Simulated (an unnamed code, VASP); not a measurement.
# HfO2 in two plane-wave programs, part 2 of 3

Aim: how closely do two programs agree when they are given the same cell, functional and k mesh? The cell is taken from a series of runs on this material, whose earlier steps may have relaxed, scaled, displaced or heated it; both programs get it as it stands.

VASP 6.6.1 and the unnamed code.

So far: The starting structure; the unnamed code: zone-centre phonons, LDA.

## 3. VASP: zone-centre phonons, LDA

Level of this step: LDA; plane waves and PAW (O, Hf_pv) (VASP).

The same cell, functional (in two slightly different forms) and mesh now go to VASP, with its own data sets.

Lines of VASP's logs that name or quote its potential files are left out.

The input, INCAR:

```
SYSTEM = HfO2
PREC = Accurate
ENCUT = 600
EDIFF = 1E-08
NELM = 120
ISMEAR = 0
SIGMA = 0.01
LREAL = .FALSE.
ALGO = Normal
GGA = CA
NBANDS = 17
LASPH = .TRUE.
LORBIT = 11
LWAVE = .FALSE.
LCHARG = .FALSE.
ISIF = 2
IBRION = 8
LEPSILON = .TRUE.
GGA_COMPAT = .FALSE.
EFERMI = MIDGAP
KPAR = 2
```

The input, POSCAR:

```
HfO2
1.0
    0.0000000000      2.4508489248      2.5220583451
    2.4508489248      0.0000000000      2.5220583451
    2.4508489248      2.4508489248      0.0000000000
O Hf
2 1
Direct
    0.2500000000      0.2500000000      0.2500000000
    0.7500000000      0.7500000000      0.7500000000
    0.0000000000      0.0000000000      0.0000000000
```

The input, KPOINTS:

```
Automatic mesh
0
Gamma
8 8 8
0 0 0
```

The projector-augmented-wave data sets are O and Hf_pv (LDA family, release 64).

Started as:

```sh
> mpirun -np 2 vasp_std
```

What it wrote:

```text
[banner, memory and clock lines left out]
running    2 mpi-ranks, on    1 nodes
 distrk:  each k-point on    1 cores,    2 groups
 distr:  one band on    1 cores,    1 groups

 POSCAR found type information on POSCAR O Hf
 POSCAR found :  2 types and       3 ions
 LDA part: xc-table for (Slater(with rela. corr.)+CA(PZ))
 , standard interpolation
 POSCAR, INCAR and KPOINTS ok, starting setup
 FFT: planning ... GRIDC
 FFT: planning ... GRID_SOFT
 FFT: planning ... GRID
 WAVECAR not read
 entering main loop
       N       E                     dE             d eps       ncg     rms          rms(c)
DAV:   1     0.973416431478E+02    0.97342E+02   -0.14143E+04  2014   0.146E+03
DAV:   2    -0.346932424535E+02   -0.13203E+03   -0.12750E+03  2609   0.315E+02
DAV:   3    -0.385855516308E+02   -0.38923E+01   -0.38812E+01  2360   0.489E+01
DAV:   4    -0.386075086160E+02   -0.21957E-01   -0.21945E-01  2583   0.399E+00
DAV:   5    -0.386076401246E+02   -0.13151E-03   -0.13150E-03  2421   0.284E-01    0.578E+01
DAV:   6    -0.332355887049E+02    0.53721E+01   -0.21720E+01  2047   0.343E+01    0.481E+01
DAV:   7    -0.330954620784E+02    0.14013E+00   -0.67199E-01  2293   0.713E+00    0.309E+01
DAV:   8    -0.330508883667E+02    0.44574E-01   -0.17547E-01  2075   0.401E+00    0.765E+00
DAV:   9    -0.330384601685E+02    0.12428E-01   -0.36140E-02  2117   0.165E+00    0.245E+00
DAV:  10    -0.330381255897E+02    0.33458E-03   -0.20911E-03  2467   0.361E-01    0.752E-02
DAV:  11    -0.330381218639E+02    0.37257E-05   -0.11690E-04  2361   0.902E-02    0.515E-02
DAV:  12    -0.330381223689E+02   -0.50496E-06   -0.54408E-06  2524   0.187E-02    0.221E-02
DAV:  13    -0.330381224267E+02   -0.57782E-07   -0.15647E-07  2496   0.349E-03    0.203E-03
DAV:  14    -0.330381224286E+02   -0.19438E-08   -0.23652E-09  1487   0.451E-04
   1 F= -.33038122E+02 E0= -.33038122E+02  d E =0.000000E+00
 Linear response reoptimize wavefunctions to high precision
DAV:   1    -0.330381224291E+02   -0.43246E-09   -0.86223E-10  1707   0.285E-04
DAV:   2    -0.330381224291E+02   -0.26148E-10   -0.87488E-11  1141   0.771E-05
 Linear response G [H, r] |phi>, progress :
  Direction:   1
       N       E                     dE             d eps       ncg     rms
RMM:   1    -0.916491649623E+02   -0.91649E+02    0.73916E+02  2956   0.187E+02
RMM:   2    -0.899735304799E+02    0.16756E+01   -0.17502E+01  3209   0.286E+01
RMM:   3    -0.899973746010E+02   -0.23844E-01   -0.80141E-01  4004   0.381E+00
RMM:   4    -0.900052892110E+02   -0.79146E-02   -0.57027E-02  4100   0.815E-01
RMM:   5    -0.900060095665E+02   -0.72036E-03   -0.42558E-03  4153   0.187E-01
RMM:   6    -0.900060434113E+02   -0.33845E-04   -0.44064E-04  4135   0.472E-02
RMM:   7    -0.900060460072E+02   -0.25960E-05   -0.33179E-05  4144   0.146E-02
RMM:   8    -0.900060460563E+02   -0.49106E-07   -0.49416E-05  3800   0.631E-03
RMM:   9    -0.900060467635E+02   -0.70712E-06    0.22200E-05  3604   0.424E-03
RMM:  10    -0.900060463151E+02    0.44837E-06    0.71545E-05  3482   0.363E-03
RMM:  11    -0.900060461749E+02    0.14018E-06    0.21027E-04  3134   0.344E-03
RMM:  12    -0.900060462258E+02   -0.50868E-07    0.72170E-05  2861   0.336E-03
RMM:  13    -0.900060460204E+02    0.20543E-06    0.17039E-04  2772   0.334E-03
 Linear response G [H, r] |phi>, progress :
  Direction:   2
       N       E                     dE             d eps       ncg     rms
RMM:   1    -0.892556642041E+02   -0.89256E+02    0.71192E+02  2956   0.184E+02
RMM:   2    -0.882712819797E+02    0.98438E+00   -0.16292E+01  3198   0.277E+01
RMM:   3    -0.882872819723E+02   -0.16000E-01   -0.72757E-01  3995   0.372E+00
RMM:   4    -0.882909433807E+02   -0.36614E-02   -0.49697E-02  4071   0.800E-01
RMM:   5    -0.882914794861E+02   -0.53611E-03   -0.51909E-03  4157   0.199E-01
RMM:   6    -0.882915236807E+02   -0.44195E-04   -0.47345E-04  4117   0.482E-02
RMM:   7    -0.882915249889E+02   -0.13082E-05   -0.10506E-04  4101   0.141E-02
RMM:   8    -0.882915249411E+02    0.47767E-07    0.16977E-05  3786   0.545E-03
RMM:   9    -0.882915261030E+02   -0.11619E-05    0.96357E-05  3598   0.340E-03
RMM:  10    -0.882915252738E+02    0.82915E-06   -0.25679E-05  3447   0.284E-03
RMM:  11    -0.882915256154E+02   -0.34161E-06   -0.73452E-05  3151   0.268E-03
RMM:  12    -0.882915252596E+02    0.35583E-06   -0.55520E-05  2893   0.263E-03
RMM:  13    -0.882915261691E+02   -0.90953E-06   -0.19668E-05  2762   0.263E-03
 Linear response G [H, r] |phi>, progress :
  Direction:   3
       N       E                     dE             d eps       ncg     rms
RMM:   1    -0.895445955759E+02   -0.89545E+02    0.74342E+02  2992   0.186E+02
RMM:   2    -0.890206258858E+02    0.52397E+00   -0.17819E+01  3192   0.285E+01
RMM:   3    -0.890420452721E+02   -0.21419E-01   -0.78234E-01  3923   0.382E+00
RMM:   4    -0.890475787135E+02   -0.55334E-02   -0.56162E-02  3987   0.807E-01
RMM:   5    -0.890481056649E+02   -0.52695E-03   -0.42389E-03  4066   0.193E-01
[...]
RMM:   5    -0.371758982189E+00   -0.16947E-02   -0.22233E-04  5370   0.108E-01    0.764E-02
RMM:   6    -0.372621915152E+00   -0.86293E-03   -0.14500E-05  5761   0.271E-02    0.326E-02
RMM:   7    -0.372675934824E+00   -0.54020E-04   -0.14683E-06  5666   0.760E-03    0.729E-03
[...]
dielectric tensor                  component  3 :     0.001     0.070     5.473
 Linear response DOF=           4
 Linear response progress:
  Degree of freedom:   1/  4
       N       E                     dE             d eps       ncg     rms          rms(c)
RMM:   1    -0.370564681659E+00   -0.37056E+00    0.22046E-01 11125   0.381E+00
RMM:   2    -0.358340661639E+00    0.12224E-01   -0.10870E-02  7926   0.696E-01    0.800E-01
RMM:   3    -0.359634249213E+00   -0.12936E-02   -0.93036E-04  7409   0.191E-01    0.476E-01
RMM:   4    -0.361847914587E+00   -0.22137E-02   -0.81703E-04  7500   0.187E-01    0.501E-02
RMM:   5    -0.361589748639E+00    0.25817E-03   -0.39044E-05  8725   0.374E-02    0.270E-02
RMM:   6    -0.361553418716E+00    0.36330E-04   -0.17366E-06  9326   0.627E-03    0.260E-02
RMM:   7    -0.361549063264E+00    0.43555E-05   -0.17042E-07  9257   0.160E-03    0.145E-02
RMM:   8    -0.361545072749E+00    0.39905E-05   -0.14569E-07  8707   0.199E-03    0.891E-03
RMM:   9    -0.361547918097E+00   -0.28453E-05   -0.81531E-08  9337   0.469E-04    0.262E-03
RMM:  10    -0.361548384676E+00   -0.46658E-06   -0.63121E-08 10027   0.183E-04    0.124E-04
RMM:  11    -0.361548349582E+00    0.35094E-07   -0.55402E-08 10016   0.140E-04    0.678E-04
RMM:  12    -0.361548291623E+00    0.57959E-07   -0.53557E-08 10292   0.122E-04    0.130E-04
RMM:  13    -0.361548290715E+00    0.90784E-09   -0.41776E-08 10108   0.114E-04    0.876E-06
 first order change of Fermi-energy  -0.78870E-04
 force on displaced ion       1 direction 1 : -14.020  -0.000   0.000
 Born effective charge ion    1 direction 1 :  -2.751   0.000   0.000
 Linear response progress:
  Degree of freedom:   2/  4
       N       E                     dE             d eps       ncg     rms          rms(c)
RMM:   1    -0.371076215933E+00   -0.37108E+00    0.21973E-01  6920   0.382E+00
RMM:   2    -0.358255775295E+00    0.12820E-01   -0.11254E-02  5044   0.707E-01    0.834E-01
RMM:   3    -0.359512382643E+00   -0.12566E-02   -0.99829E-04  4651   0.198E-01    0.494E-01
RMM:   4    -0.361731344661E+00   -0.22190E-02   -0.87851E-04  4755   0.194E-01    0.525E-02
RMM:   5    -0.361466747438E+00    0.26460E-03   -0.40605E-05  5502   0.384E-02    0.275E-02
RMM:   6    -0.361427055163E+00    0.39692E-04   -0.17284E-06  5806   0.628E-03    0.263E-02
RMM:   7    -0.361421148459E+00    0.59067E-05   -0.12568E-07  5760   0.168E-03    0.142E-02
RMM:   8    -0.361415398703E+00    0.57498E-05   -0.84026E-08  5373   0.187E-03    0.817E-03
RMM:   9    -0.361418033535E+00   -0.26348E-05   -0.30001E-08  5857   0.427E-04    0.257E-03
RMM:  10    -0.361418543760E+00   -0.51022E-06   -0.23583E-08  6214   0.159E-04    0.157E-04
RMM:  11    -0.361418540803E+00    0.29566E-08    0.30548E-08  6196   0.122E-04    0.898E-04
 first order change of Fermi-energy   0.84901E-04
 force on displaced ion       1 direction 3 :  -0.000  -0.000 -12.188
 Born effective charge ion    1 direction 3 :   0.000   0.000  -2.849
 Linear response progress:
  Degree of freedom:   3/  4
       N       E                     dE             d eps       ncg     rms          rms(c)
RMM:   1    -0.229655432560E+00   -0.22966E+00    0.22603E+00  3977   0.951E+00
RMM:   2    -0.221504855697E+00    0.81506E-02   -0.27655E-02  4862   0.113E+00    0.911E-01
RMM:   3    -0.220746184211E+00    0.75867E-03   -0.10052E-03  5910   0.149E-01    0.476E-01
RMM:   4    -0.220149824643E+00    0.59636E-03   -0.11153E-04  6404   0.586E-02    0.212E-01
RMM:   5    -0.219827225932E+00    0.32260E-03   -0.18688E-05  6590   0.267E-02    0.235E-02
RMM:   6    -0.219844708408E+00   -0.17482E-04   -0.24464E-06  6406   0.894E-03    0.175E-02
RMM:   7    -0.219848044774E+00   -0.33364E-05   -0.31685E-07  7032   0.211E-03    0.130E-02
RMM:   8    -0.219846674706E+00    0.13701E-05   -0.49033E-06  6688   0.833E-04    0.557E-04
RMM:   9    -0.219846306323E+00    0.36838E-06   -0.41220E-06  7264   0.372E-04    0.918E-05
RMM:  10    -0.219846591850E+00   -0.28553E-06   -0.26038E-06  6833   0.206E-04    0.184E-05
RMM:  11    -0.219846621322E+00   -0.29471E-07   -0.12346E-06  7176   0.154E-04    0.559E-05
RMM:  12    -0.219846629404E+00   -0.80826E-08   -0.59719E-07  7144   0.131E-04    0.425E-05
RMM:  13    -0.219846639603E+00   -0.10199E-07   -0.28633E-07  6499   0.123E-04    0.325E-05
RMM:  14    -0.219846642637E+00   -0.30336E-08   -0.11107E-07  5850   0.118E-04    0.115E-05
RMM:  15    -0.219846644200E+00   -0.15626E-08   -0.35245E-08  5550   0.116E-04    0.164E-06
 first order change of Fermi-energy   0.83939E-04
 force on displaced ion       3 direction 1 :  -7.810   0.000   0.000
 Born effective charge ion    3 direction 1 :   5.501   0.000   0.000
 Linear response progress:
  Degree of freedom:   4/  4
       N       E                     dE             d eps       ncg     rms          rms(c)
RMM:   1    -0.229614354628E+00   -0.22961E+00    0.22919E+00  2517   0.951E+00
RMM:   2    -0.221151020079E+00    0.84633E-02   -0.28016E-02  3019   0.114E+00    0.963E-01
RMM:   3    -0.220362998915E+00    0.78802E-03   -0.10040E-03  3601   0.151E-01    0.513E-01
RMM:   4    -0.219738178272E+00    0.62482E-03   -0.11489E-04  3875   0.616E-02    0.219E-01
RMM:   5    -0.219425964082E+00    0.31221E-03   -0.17636E-05  4040   0.258E-02    0.230E-02
RMM:   6    -0.219445994022E+00   -0.20030E-04   -0.24974E-06  3891   0.919E-03    0.175E-02
RMM:   7    -0.219449169217E+00   -0.31752E-05   -0.55792E-07  4306   0.218E-03    0.128E-02
RMM:   8    -0.219447855261E+00    0.13140E-05   -0.46839E-06  4046   0.835E-04    0.299E-04
RMM:   9    -0.219447500815E+00    0.35445E-06   -0.40504E-06  4385   0.370E-04    0.261E-04
RMM:  10    -0.219447765582E+00   -0.26477E-06   -0.23909E-06  4169   0.203E-04    0.310E-05
RMM:  11    -0.219447806751E+00   -0.41169E-07   -0.13091E-06  4327   0.150E-04    0.497E-05
RMM:  12    -0.219447818890E+00   -0.12139E-07   -0.70443E-07  4278   0.128E-04    0.376E-05
RMM:  13    -0.219447827817E+00   -0.89273E-08   -0.44659E-07  3853   0.119E-04    0.301E-05
RMM:  14    -0.219447830856E+00   -0.30394E-08   -0.25199E-07  3438   0.114E-04    0.163E-05
RMM:  15    -0.219447832355E+00   -0.14985E-08   -0.19907E-07  3250   0.112E-04    0.125E-05
RMM:  16    -0.219447833390E+00   -0.10348E-08   -0.90367E-08  3205   0.111E-04    0.772E-06
 first order change of Fermi-energy  -0.91778E-04
 force on displaced ion       3 direction 3 :   0.000   0.000  -7.694
 Born effective charge ion    3 direction 3 :   0.000   0.000   5.699
 Born effective charges drift removed
 Linear response finished
```

Hardware: 2 MPI ranks of Intel Xeon Platinum 8488C (Sapphire Rapids), shared host.

(Continued in part 3 of 3.)

[Lines on the potential files, build, host, timing and source positions are cut from VASP's logs without a mark.]

[Logs are printed without paths, hosts, clocks, repeated set-up lines and the standing remarks that a program may print on its own settings, such as how far it seeks lower states.]

[Hosts, paths, dates, database ids (printed as entryN), source tags and the programs' standing remarks are cut or masked in the printed files.]

[VASP runs that did not converge can be left out without a line of their own.]
